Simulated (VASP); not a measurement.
# TaO2 (P4_2/mnm) in VASP: notebook, part 2 of 2

VASP 6.6.1.

## Step 4: Relaxation of shape and atoms at fixed volume, PBEsol (10.95 Å³/atom)

This run uses another cell than the first one, of 10.95 Å³/atom.

INCAR

```
SYSTEM = TaO2
PREC = Accurate
ENCUT = 600
EDIFF = 1E-6
ISMEAR = 0
SIGMA = 0.1
LREAL = .FALSE.
LASPH = .TRUE.
NELM = 100
ALGO = Normal
ISIF = 4
LWAVE = .FALSE.
LCHARG = .FALSE.
GGA = PS
IBRION = 2
NSW = 50
EDIFFG = -0.01
```

KPOINTS

```
regular mesh
0
G
  8 8 12
  0 0 0
```

POSCAR

```
TaO2
1.0
    4.8540410081      0.0000000000      0.0000000000
    0.0000000000      4.8540410081      0.0000000000
    0.0000000000      0.0000000000      2.7878381923
Ta O
2 4
Direct
    0.0000000000      0.0000000000      0.5000000000
    0.5000000000      0.5000000000      0.0000000000
    0.7142229548      0.2857770452      0.5000000000
    0.2857770452      0.7142229548      0.5000000000
    0.2142229548      0.2142229548      0.0000000000
    0.7857770452      0.7857770452      0.0000000000
```

Potentials or basis: VASP PAW PBE potentials, release 64 (Ta_pv, O).

Started as:

```sh
$ cat potpaw_PBE.64/Ta_pv/POTCAR potpaw_PBE.64/O/POTCAR > POTCAR
$ mpirun -np 1 vasp_std > vasp.out
```

OUTCAR:

```text
SYSTEM = TaO2
   PREC = Accurate
   ENCUT = 600
   EDIFF = 1E-6
   ISMEAR = 0
   LREAL = .FALSE.
   LASPH = .TRUE.
   NELM = 100
   ISIF = 4
   GGA = PS
   IBRION = 2
   NSW = 50
   EDIFFG = -0.01

 ion  position               nearest neighbor table
   1  0.000  0.000  0.500-   3 1.96   4 1.96   5 2.03   6 2.03   5 2.03   6 2.03
   2  0.500  0.500  0.000-   5 1.96   6 1.96   3 2.03   4 2.03   3 2.03   4 2.03
   3  0.714  0.286  0.500-   1 1.96   2 2.03   2 2.03
   4  0.286  0.714  0.500-   1 1.96   2 2.03   2 2.03
   5  0.214  0.214  0.000-   2 1.96   1 2.03   1 2.03
   6  0.786  0.786  0.000-   2 1.96   1 2.03   1 2.03

  LATTYP: Found a simple tetragonal cell.
 ALAT       =     4.8540410081
 C/A-ratio  =     0.5743334652

  Lattice vectors:

[... 315 lines left out ...]
  ---------------------------------------------------
  free energy    TOTEN  =       -61.50238633 eV

  energy without entropy =      -61.48672175  energy(sigma->0) =      -61.49455404

 E-fermi :   6.2556     XC(G=0): -12.0576

 val. band max:        6.2460341144   @ k =   0.5000   0.2500   0.4167
 cond. band min:       6.2562950760   @ k =   0.5000   0.1250   0.1667
 fundamental gap:      0.0102609616
 Fermi energy:         6.2555662260

 k-point     1 :       0.0000    0.0000    0.0000
  band No.  band energies     occupation
      1     -30.1695      2.00000
      2     -30.1695      2.00000
      3     -29.8109      2.00000
      4     -29.8109      2.00000
      5     -29.3281      2.00000
      6     -29.2877      2.00000
[... 709 lines left out ...]
     26       8.4583      0.00000
     27       9.0868      0.00000

 [... further k-points ...]

------------------------ aborting loop because EDIFF is reached ----------------------------------------

  FORCE on cell =-STRESS in cart. coord.  units (eV):
  Direction    XX          YY          ZZ          XY          YZ          ZX
  --------------------------------------------------------------------------------------
  -------------------------------------------------------------------------------------
  Total        8.3500290      8.3500290      8.2709711      0.0000000      0.0000000      0.0000000
  in kB      203.6686198    203.6686198    201.7402891      0.0000000      0.0000000      0.0000000
  external PRESSURE =     203.0258429 kB  Pullay stress =       0.0000000 kB
[... 21 lines left out ...]
  FREE ENERGIE OF THE ION-ELECTRON SYSTEM (eV)
  ---------------------------------------------------
  free  energy   TOTEN  =       -61.5023863333 eV

  energy  without entropy=      -61.4867217452  energy(sigma->0) =      -61.49455404

 reached required accuracy - stopping structural energy minimisation
```

CONTCAR:

```text
TaO2
   1.00000000000000
     4.8545942925726351   -0.0000000000000000    0.0000000000000000
     0.0000000000000000    4.8545942925726351    0.0000000000000000
     0.0000000000000000    0.0000000000000000    2.7872027613689934
  Ta              O
     2     4
Direct
     1.0000000000000000    0.0000000000000000    0.5000000000000000
     0.5000000000000000    0.5000000000000000    1.0000000000000000
     0.7146310342886859    0.2853689657113141    0.5000000000000000
     0.2853689657113141    0.7146310342886859    0.5000000000000000
     0.2146310342886859    0.2146310342886859    0.0000000000000000
     0.7853689657113141    0.7853689657113141    1.0000000000000000

  0.00000000E+00  0.00000000E+00  0.00000000E+00
  0.00000000E+00  0.00000000E+00  0.00000000E+00
  0.00000000E+00  0.00000000E+00  0.00000000E+00
  0.00000000E+00  0.00000000E+00  0.00000000E+00
  0.00000000E+00  0.00000000E+00  0.00000000E+00
  0.00000000E+00  0.00000000E+00  0.00000000E+00
```

It took 3.1 min on 1 thread of Intel Xeon 6975P-C (Granite Rapids), shared host; peak memory 0.33 GiB.

What came out:

```yaml
Free_energy: -61.5024 eV
Energy_gained_by_relaxing: 0.1 meV/atom
Ionic_steps: 4
Pressure_after_relaxing: 20.3 GPa
Largest_force_after_relaxing: 0.004 eV/Å
Band_gap_on_the_k_mesh: zero (bands 23 and 24 overlap by 3.03 eV)
```

Forces on the atoms (eV/Å):
```
Ta   0.000  0.000  0.000
Ta   0.000  0.000  0.000
O    0.003 -0.003  0.000
O   -0.003  0.003  0.000
O    0.003  0.003  0.000
O   -0.003 -0.003  0.000
```

Step by step:
```csv
step,energy change (eV),largest force (eV/Å),pressure (GPa),volume (Å³)
1,0.0000,0.0696,20.38,65.69
2,-0.0002,0.0318,20.29,65.69
3,-0.0003,0.0082,20.32,65.69
4,-0.0004,0.0039,20.30,65.69
```

Final structure:
```yaml
crystal:
  lattice:
    - [4.85459, 0.00000, 0.00000]
    - [0.00000, 4.85459, 0.00000]
    - [0.00000, 0.00000, 2.78720]
  atoms:
    - { symbol: Ta, position: [0.00000, 0.00000, 0.50000] }
    - { symbol: Ta, position: [0.50000, 0.50000, 0.00000] }
    - { symbol: O, position: [0.71463, 0.28537, 0.50000] }
    - { symbol: O, position: [0.28537, 0.71463, 0.50000] }
    - { symbol: O, position: [0.21463, 0.21463, 0.00000] }
    - { symbol: O, position: [0.78537, 0.78537, 0.00000] }
```

Caveat: the PAW data sets were made with another functional, which shifts forces and pressure a little; spin-orbit coupling is left out, which moves the levels of the heavy elements.

## Step 5: Relaxation of shape and atoms at fixed volume, PBEsol (11.30 Å³/atom)

INCAR: that of step 4 with these lines changed.

```diff
@@ -8,3 +8,3 @@
 LASPH = .TRUE.
-NELM = 100
+NELM = 80
 ALGO = Normal
```

KPOINTS

```
Automatic mesh
0
G
  8 8 12
  0 0 0
```

POSCAR

```
TaO2
1.0
    4.9009318165      0.0000000000      0.0000000000
    0.0000000000      4.9009318165      0.0000000000
    0.0000000000      0.0000000000      2.8220259643
Ta O
2 4
Direct
    0.0000000000      0.0000000000      0.5000000000
    0.5000000000      0.5000000000      0.0000000000
    0.7134360097      0.2865639903      0.5000000000
    0.2865639903      0.7134360097      0.5000000000
    0.2134360097      0.2134360097      0.0000000000
    0.7865639903      0.7865639903      0.0000000000
```

Started as:

```sh
$ cat potpaw_PBE.64/Ta_pv/POTCAR potpaw_PBE.64/O/POTCAR > POTCAR
$ mpirun -np 1 vasp_std > vasp.out
```

It took 3.1 min on 1 thread of Intel Xeon 6975P-C (Granite Rapids), shared host; peak memory 0.33 GiB.

It converged, with:

| Property | Result |
| --- | --- |
| Free energy | -61.7017 eV |
| Energy gained by relaxing | 0.1 meV/atom |
| Ionic steps | 4 |
| Pressure after relaxing | 9.6 GPa |
| Largest force after relaxing | 0.005 eV/Å |
| Band gap on the k mesh | zero (bands 23 and 24 overlap by 2.89 eV) |

Forces in eV/Å, atoms in the order of the input:
```
Ta   0.000  0.000  0.000
Ta   0.000  0.000  0.000
O    0.003 -0.003  0.000
O   -0.003  0.003  0.000
O    0.003  0.003  0.000
O   -0.003 -0.003  0.000
```

Stress tensor (GPa, compression positive):
```
9.72 0.00 0.00
0.00 9.72 0.00
0.00 0.00 9.51
```

Step by step:
```csv
step,energy change (eV),largest force (eV/Å),pressure (GPa),volume (Å³)
1,0.0000,0.0789,9.74,67.78
2,-0.0004,0.0206,9.64,67.78
3,-0.0005,0.0099,9.67,67.78
4,-0.0006,0.0049,9.65,67.78
```

Final structure:
```xyz
6
Lattice="4.9013 0.0000 0.0000 0.0000 4.9013 0.0000 0.0000 0.0000 2.8216" Properties=species:S:1:pos:R:3 pbc="T T T"
Ta    4.9013    4.9013    1.4108
Ta    2.4506    2.4506    2.8217
O     3.4992    1.4020    1.4108
O     1.4020    3.4992    1.4108
O     1.0486    1.0486    0.0000
O     3.8526    3.8526    2.8217
```

Levels at points of the mesh, in eV from the Fermi level:
```
           k point  band 19  band 20  band 21  band 22  band 23  band 24  band 25  band 26  band 27
(0.00, 0.00, 0.00)    -4.12    -4.12    -3.82    -3.31    -1.85    -1.43     0.45     1.83     1.83
(0.50, 0.00, 0.00)    -4.58    -4.58    -4.08    -4.08    -0.80    -0.80     2.39     2.39     2.69
(0.50, 0.50, 0.00)    -4.84    -4.84    -4.16    -4.16    -1.68    -1.68     1.89     1.89     2.83
(0.00, 0.00, 0.50)    -5.73    -5.73    -4.59    -4.59     1.21     1.21     1.66     1.66     4.50
(0.50, 0.00, 0.50)    -5.16    -5.16    -4.46    -4.46    -0.61    -0.61     2.31     2.31     4.53
(0.50, 0.50, 0.50)    -4.85    -4.85    -4.01    -4.01     0.70     0.70     1.11     1.11     4.52
```

Caveat: the PAW data sets were made with another functional, which shifts forces and pressure a little; spin-orbit coupling is left out, which moves the levels of the heavy elements.

## Step 6: Overview

```csv
task,potentials or basis,spin,cell,k mesh,cutoff (eV),gap on the mesh (eV),pressure (GPa),largest force (eV/Å)
single point,"VASP PAW PBE potentials, release 64 (Ta_sv_GW, O)",off,"a = 4.905, b = 4.905, c = 2.817 Å, 6 atoms, atomic positions A",8 × 8 × 12,700,none,8.9,0.01
single point,"VASP PAW PBE potentials, release 64 (Ta_pv, O)",collinear,"a = 5.007, b = 5.007, c = 2.876 Å, 6 atoms, atomic positions B",4 × 4 × 6,520,none,-7.2,0.07
relaxation of shape and atoms at fixed volume,"VASP PAW PBE potentials, release 64 (Ta_pv, O)",off,"relaxed from a = 4.854, b = 4.854, c = 2.788 Å, 6 atoms, atomic positions A",8 × 8 × 12,600,none,20.3,-
relaxation of shape and atoms at fixed volume,"VASP PAW PBE potentials, release 64 (Ta_pv, O)",off,"relaxed from a = 4.901, b = 4.901, c = 2.822 Å, 6 atoms, atomic positions C",8 × 8 × 12,600,none,9.6,-
```

Alike in all rows: level PBEsol; smearing gaussian 0.1 eV.

Caveats: some runs use coarse meshes; the PAW data sets were made with another functional, which shifts forces and pressure a little; spin-orbit coupling is left out, which moves the levels of the heavy elements; the cell stands under pressure (at least some runs).

Absolute energies hang on the potentials; compare differences alone.

The gap in the log of VASP goes by the Fermi energy; the results here count the filled bands.